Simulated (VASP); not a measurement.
Input of a VASP 6.6.1 run:

The input INCAR:

```
PREC = Accurate
ENCUT = 520
EDIFF = 1E-7
ISMEAR = 0
SIGMA = 0.05
LREAL = False
LASPH = True
NELM = 100
ALGO = Normal
ISIF = 2
LWAVE = False
LCHARG = True
GGA = PE
LELF = True
LVHAR = True
NELECT = 15.75
NBANDS = 15
```

File KPOINTS:

```
Automatic mesh
0
Gamma
  8 8 8
```

File POSCAR:

```
KBr
1.0
    4.0434990000      0.0000000000      0.0000000000
    0.0000000000      4.0434990000      0.0000000000
    0.0000000000      0.0000000000      4.0434990000
K Br
1 1
Direct
    0.0000000000      0.0000000000      0.0000000000
    0.5000000000      0.5000000000      0.5000000000
```

Potentials or basis: VASP PAW PBE potentials, release 64 (K_sv, Br).

Command:

```sh
$ cat potpaw_PBE.64/K_sv/POTCAR potpaw_PBE.64/Br/POTCAR > POTCAR
$ mpirun -np 1 vasp_std > vasp.out
```

Task: What does it give for the band gap on the k mesh?

Result: None (metal or under the smearing width).

Caveat: the cell is charged against a uniform background, so pressure and absolute levels hang on convention.

Run time: the PBE single point behind this (2 atoms in its input) took 13 s of wall time on one MPI rank of Intel Xeon 6975P-C (Granite Rapids). The host was shared with other jobs.
